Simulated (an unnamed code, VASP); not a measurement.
# Cross-check of Be14C8N between VASP and the unnamed code

One calculation is typed for both programs; each brings its own data sets and cutoff. How far apart do they land? The cell is taken from a series of runs on this material, whose earlier steps may have relaxed or scaled it; both programs get it as it stands.

Main program and level: unnamed code; plane waves, with VASP 6.6.1 beside it; single point at PBE.

### 1. Set-up

The cell holds 23 atoms: 8 C, 14 Be and 1 N. Its edges and angles: a = 6.124 Å, b = 6.124 Å, c = 6.124 Å, α = 60.0°, β = 60.0°, γ = 60.0°. It derives from Be2C. Nearest the centre at fractional (0.250, 0.250, 0.500): N23 at 0.04 Å, C4 at 1.26 Å, C6 at 1.27 Å, Be10 at 2.45 Å, Be12 at 2.46 Å, Be11 at 2.46 Å, Be13 at 2.46 Å, Be17 at 2.48 Å. The cell carries charge +1.

### 2. VASP: single point, PBE

A single point gives forces, pressure and levels at one fixed geometry, so differences don't come from the geometry; what else differs is listed under the comparison.

Lines of VASP's logs that name or quote its potential files are left out.

File INCAR:

```
SYSTEM = Be14C8N
PREC = Accurate
ENCUT = 860
EDIFF = 1E-06
NELM = 100
ISMEAR = 0
SIGMA = 0.05
LREAL = Auto
ALGO = Fast
GGA = PE
NELECT = 92
NBANDS = 69
LORBIT = 11
LWAVE = .FALSE.
LCHARG = .FALSE.
NCORE = 4
ISIF = 2
```

File POSCAR:

```
Be14C8N
1.0
    0.0000000000      4.3300000000      4.3300000000
    4.3300000000      0.0000000000      4.3300000000
    4.3300000000      4.3300000000      0.0000000000
C Be N
8 14 1
Direct
    0.9929066000      0.9935800900      0.0205546000
    0.9930099100      0.9934669400      0.4937410100
    0.0064978800      0.5024609700      0.9959410900
    0.0485009100      0.4588904200      0.4967997600
    0.5017350900      0.0069526800      0.9961668500
    0.4630029700      0.0472434400      0.4953771200
    0.5153352500      0.5159226900      0.9715118600
    0.5154896900      0.5158489600      0.4983728900
    0.3768064300      0.3790427200      0.8726051900
    0.3662438300      0.8777630700      0.3678354900
    0.3660333700      0.8774366800      0.8898609500
    0.8775087800      0.3665633600      0.3668185500
    0.8773656100      0.3669429500      0.8899411700
    0.8865227500      0.8992058400      0.3575648200
    0.8878479200      0.8872780500      0.8627763500
    0.1312217300      0.1306274300      0.1195405900
    0.1414391300      0.6313306200      0.1039433200
    0.1418503600      0.6313724400      0.6238269500
    0.6311089800      0.1430035000      0.1007463600
    0.6310168600      0.1428944700      0.6260378500
    0.6211391400      0.6218956900      0.1291422400
    0.6167674600      0.6151052200      0.6347300200
    0.2557359200      0.2533897900      0.4960068800
```

File KPOINTS:

```
Automatic mesh
0
Gamma
2 2 2
0 0 0
```

PAW data sets: C_GW, Be_sv_GW and N_GW (PBE family, release 64).

The run is started by

```console
mpirun -np 4 vasp_std
```

Numbers of over 12 decimals in the logs are rounded to 6 here.

Output:

```text
[banner, memory and clock lines left out]
running    4 mpi-ranks, on    1 nodes
 distrk:  each k-point on    4 cores,    1 groups
 distr:  one band on    4 cores,    1 groups

 POSCAR found type information on POSCAR C BeN
 POSCAR found :  3 types and      23 ions
 LDA part: xc-table for (Slater+PW92), standard interpolation
 POSCAR, INCAR and KPOINTS ok, starting setup
 FFT: planning ... GRIDC
 FFT: planning ... GRID_SOFT
 FFT: planning ... GRID
 WAVECAR not read
 entering main loop
       N       E                     dE             d eps       ncg     rms          rms(c)
DAV:   1     0.186506116625E+04    0.18651E+04   -0.65240E+04  1864   0.492E+03
DAV:   2     0.216907266280E+03   -0.16482E+04   -0.15483E+04  1120   0.102E+03
DAV:   3    -0.191307799415E+03   -0.40822E+03   -0.38973E+03  1720   0.540E+02
DAV:   4    -0.254276513597E+03   -0.62969E+02   -0.62693E+02  1944   0.230E+02
DAV:   5    -0.255777728772E+03   -0.15012E+01   -0.14980E+01  1800   0.445E+01BRMIX: very serious problems
 the old and the new charge density differ
 old charge density:    93.00000 new   92.00000
    0.809E+01
RMM:   6    -0.242134726488E+03    0.13643E+02   -0.31121E+01  1843   0.218E+01    0.521E+01
RMM:   7    -0.241525208363E+03    0.60952E+00   -0.95041E+00  1952   0.165E+01    0.216E+01
RMM:   8    -0.241433636870E+03    0.91571E-01   -0.15788E+00  1887   0.972E+00    0.258E+00
RMM:   9    -0.241412820800E+03    0.20816E-01   -0.37659E-01  1857   0.431E+00    0.142E+00
RMM:  10    -0.241413787796E+03   -0.96700E-03   -0.10255E-01  1932   0.248E+00    0.683E-01
RMM:  11    -0.241415175688E+03   -0.13879E-02   -0.29566E-02  1971   0.125E+00    0.776E-01
RMM:  12    -0.241415640494E+03   -0.46481E-03   -0.75576E-03  1978   0.630E-01    0.115E-01
RMM:  13    -0.241415893642E+03   -0.25315E-03   -0.23688E-03  1985   0.339E-01    0.348E-01
RMM:  14    -0.241415931651E+03   -0.38009E-04   -0.77503E-04  1861   0.221E-01    0.356E-02
RMM:  15    -0.241415975891E+03   -0.44240E-04   -0.44726E-04  1781   0.124E-01    0.896E-02
RMM:  16    -0.241415983701E+03   -0.78105E-05   -0.11130E-04  1675   0.830E-02    0.782E-02
WARNING in EDDRMM: call to ZHEGV failed, returncode =   6  3     42
RMM:  17    -0.241415981584E+03    0.21173E-05   -0.66734E-05  1716   0.584E-02    0.469E-02
RMM:  18    -0.241415987181E+03   -0.55972E-05   -0.26745E-05  1585   0.348E-02    0.384E-02
RMM:  19    -0.241415984314E+03    0.28668E-05   -0.93284E-06  1369   0.304E-02    0.409E-02
RMM:  20    -0.241415986212E+03   -0.18975E-05   -0.54053E-06  1337   0.287E-02    0.428E-03
RMM:  21    -0.241415985946E+03    0.26546E-06   -0.21763E-06  1294   0.282E-02
   1 F= -.24141599E+03 E0= -.24141599E+03  d E =-.165168E-08
```

OUTCAR, selected parts (step 2):

```text
NELECT = 92

 ion  position               nearest neighbor table
   1  0.993  0.994  0.021-  14 1.69  19 1.82  17 1.82  15 1.85  11 1.87  13 1.87  16 1.88
   2  0.993  0.993  0.494-  14 1.69  18 1.82  20 1.82  15 1.85  12 1.87  10 1.87  16 1.88
   3  0.006  0.502  0.996-   9 1.85  13 1.86  12 1.86  16 1.86  17 1.86  18 1.86  15 1.92  21 1.93

  LATTYP: Found a face centered cubic cell.
 ALAT       =     8.6600000000

 Subroutine GETGRP returns: Found  1 space group operations
 (whereof  1 operations were pure point group operations)

The static configuration has the point symmetry C_1 .

 Found      8 irreducible k-points:

   k-points           NKPTS =      8   k-points in BZ     NKDIM =      8   number of bands    NBANDS=     69

   dimension x,y,z NGX =    60 NGY =   60 NGZ =   60
   dimension x,y,z NGXF=   120 NGYF=  120 NGZF=  120

   ENCUT  =  860.0 eV  63.21 Ry    7.95 a.u.  14.64 14.64 14.64*2*pi/ulx,y,z

 k-points in reciprocal lattice and weights: Automatic mesh
   0.00000000  0.00000000  0.00000000       0.125
   0.50000000  0.00000000  0.00000000       0.125
   0.00000000  0.50000000  0.00000000       0.125
   0.00000000  0.00000000  0.50000000       0.125
   0.50000000  0.50000000  0.50000000       0.125
   0.50000000  0.50000000  0.00000000       0.125
   0.00000000  0.50000000  0.50000000       0.125
   0.50000000  0.00000000  0.50000000       0.125

 average (electrostatic) potential at core
       1 -46.5894       2 -46.5901       3 -46.8954       4 -49.4258       5 -46.8951
       6 -49.4433       7 -46.5892       8 -46.5889       9 -53.1208      10 -53.6037
      11 -53.5995      12 -53.5967      13 -53.5945      14 -53.6505      15 -53.1665
      16 -53.1201      17 -53.6079      18 -53.6089      19 -53.5913      20 -53.5948
      21 -53.1657      22 -53.6506      23 -65.1437

 E-fermi :   6.5784

 k-point     1 :       0.0000    0.0000    0.0000
  band No.  band energies     occupation
    ...
     42       4.9846      2.00000
     43       5.5954      2.00000
     44       5.7609      2.00000
     45       5.8901      2.00000
     46       6.3829      2.00000
     47       7.8748      0.00000
     48       8.3142      0.00000
     49       8.3835      0.00000
     50       8.5195      0.00000
     51       9.4296      0.00000
    ...

 k-point     2 :       0.5000    0.0000    0.0000
  band No.  band energies     occupation
    ...
     42       3.9120      2.00000
     43       5.2699      2.00000
     44       5.2718      2.00000
     45       5.5077      2.00000
     46       6.1330      2.00000
     47       7.1025      0.00000
     48       7.7256      0.00000
     49       9.3649      0.00000
     50      10.3419      0.00000
     51      10.8693      0.00000
    ...

 k-point     3 :       0.0000    0.5000    0.0000
  band No.  band energies     occupation
    ...
     42       3.9022      2.00000
     43       5.2689      2.00000
     44       5.2863      2.00000
     45       5.5142      2.00000
     46       6.1244      2.00000
     47       7.0200      0.00000
     48       7.7088      0.00000
     49       9.3758      0.00000
     50      10.3783      0.00000
     51      10.8953      0.00000
    ...

  Total       -6.6997514     -6.6961594     -0.7147140     11.0911468     -0.1786870      0.1789718
  in kB      -66.1112829    -66.0758386     -7.0525990    109.4443509     -1.7632335      1.7660441
  external PRESSURE =     -46.4132402 kB  Pullay stress =       0.0000000 kB

  energy-cutoff  :      860.00
  volume of cell :      162.37
      direct lattice vectors                 reciprocal lattice vectors
     0.000000000  4.330000000  4.330000000    -0.115473441  0.115473441  0.115473441
     4.330000000  0.000000000  4.330000000     0.115473441 -0.115473441  0.115473441
     4.330000000  4.330000000  0.000000000     0.115473441  0.115473441 -0.115473441

 POSITION                                       TOTAL-FORCE (eV/Angst)
 -----------------------------------------------------------------------------------
      4.39120      4.38829      8.60149        -0.005094      0.000527      0.009602
      6.43961      6.43763      8.60144         0.010007      0.009246      0.013686
      6.48808      4.34056      2.20379         0.002364      0.005287     -0.002386
      4.13814      2.36115      2.19700        -0.083416      0.083539      0.001501
      4.34351      6.48592      2.20262         0.003760     -0.003110     -0.000625
      2.34955      4.14979      2.20937         0.057294     -0.057803      0.004210
      6.44059      6.43805      4.46535         0.013703      0.014455     -0.025952
      4.39158      4.39002      4.46570        -0.011951     -0.015408     -0.021803
      5.41964      5.40995      3.27283        -0.000895     -0.003864      0.000299
      5.39344      3.17856      5.38655        -0.007587     -0.015168      0.003453
      7.65240      5.43802      5.38423         0.007650     -0.006129      0.014833
      3.17554      5.38794      5.38683         0.001690      0.006072      0.012398
      5.44231      7.65244      5.38786        -0.011166      0.012130      0.005969
      5.44182      5.38690      7.73220         0.012851     -0.019783     -0.009352
      7.57774      7.58020      7.68630         0.005764      0.001301     -0.016130
      1.08323      1.08580      1.13381         0.002459     -0.004956     -0.002058
      3.18374      1.06251      3.34609         0.001974      0.007444     -0.001200
      5.43501      3.31538      3.34805        -0.002125      0.002698     -0.012610
      1.05544      3.16893      3.35191         0.008222     -0.003059      0.001606
      3.32948      5.44305      3.35104         0.010429     -0.004761      0.002089
      3.25199      3.24872      5.38234        -0.003696     -0.001099      0.007134
      5.41179      5.41898      5.33401         0.002759     -0.018863      0.022905
      3.24489      3.25505      2.20451        -0.014997      0.011304     -0.007571
 -----------------------------------------------------------------------------------
    total drift:                               -0.001554      0.004238     -0.005994

  FREE ENERGIE OF THE ION-ELECTRON SYSTEM (eV)
  ---------------------------------------------------
  free  energy   TOTEN  =      -241.4159859463 eV

  energy  without entropy=     -241.4159859447  energy(sigma->0) =     -241.41598595

 total charge
# of ion       s       p       d       tot
------------------------------------------
    1        0.788   1.652   0.000   2.440
    2        0.788   1.652   0.000   2.441
    3        0.775   1.645   0.000   2.420
    4        0.821   1.655   0.000   2.476
    5        0.775   1.645   0.000   2.421
    6        0.819   1.658   0.000   2.477
    7        0.788   1.652   0.000   2.441
    8        0.788   1.652   0.000   2.441
    9        2.135   0.273   0.005   2.414
   10        2.131   0.249   0.004   2.385
   11        2.131   0.250   0.004   2.385
   12        2.131   0.250   0.004   2.386
   13        2.131   0.250   0.004   2.386
   14        2.152   0.263   0.005   2.419
   15        2.127   0.243   0.004   2.375
   16        2.135   0.273   0.005   2.414
   17        2.131   0.249   0.004   2.384
   18        2.131   0.249   0.004   2.384
   19        2.132   0.251   0.004   2.387
   20        2.132   0.251   0.004   2.387
   21        2.127   0.243   0.004   2.375
   22        2.152   0.263   0.005   2.419
   23        1.241   2.565   0.000   3.807
--------------------------------------------------
tot         37.465  19.335   0.062  56.862

[... 3 further parts left out ...]
```

The cell is charged against a uniform background.

The run ends at a pressure of -4.64 GPa, with forces up to 0.12 eV/Å.

(Part 1 of 2 ends here.)

[Lines on the potential files, build, host, timing and source positions are cut from VASP's logs without a mark.]

[Logs are printed without paths, hosts, clocks, repeated set-up lines and the standing remarks that a program may print on its own settings, such as how far it seeks lower states.]

[Hosts, paths, dates, database ids (printed as entryN), source tags and the programs' standing remarks are cut or masked in the printed files.]
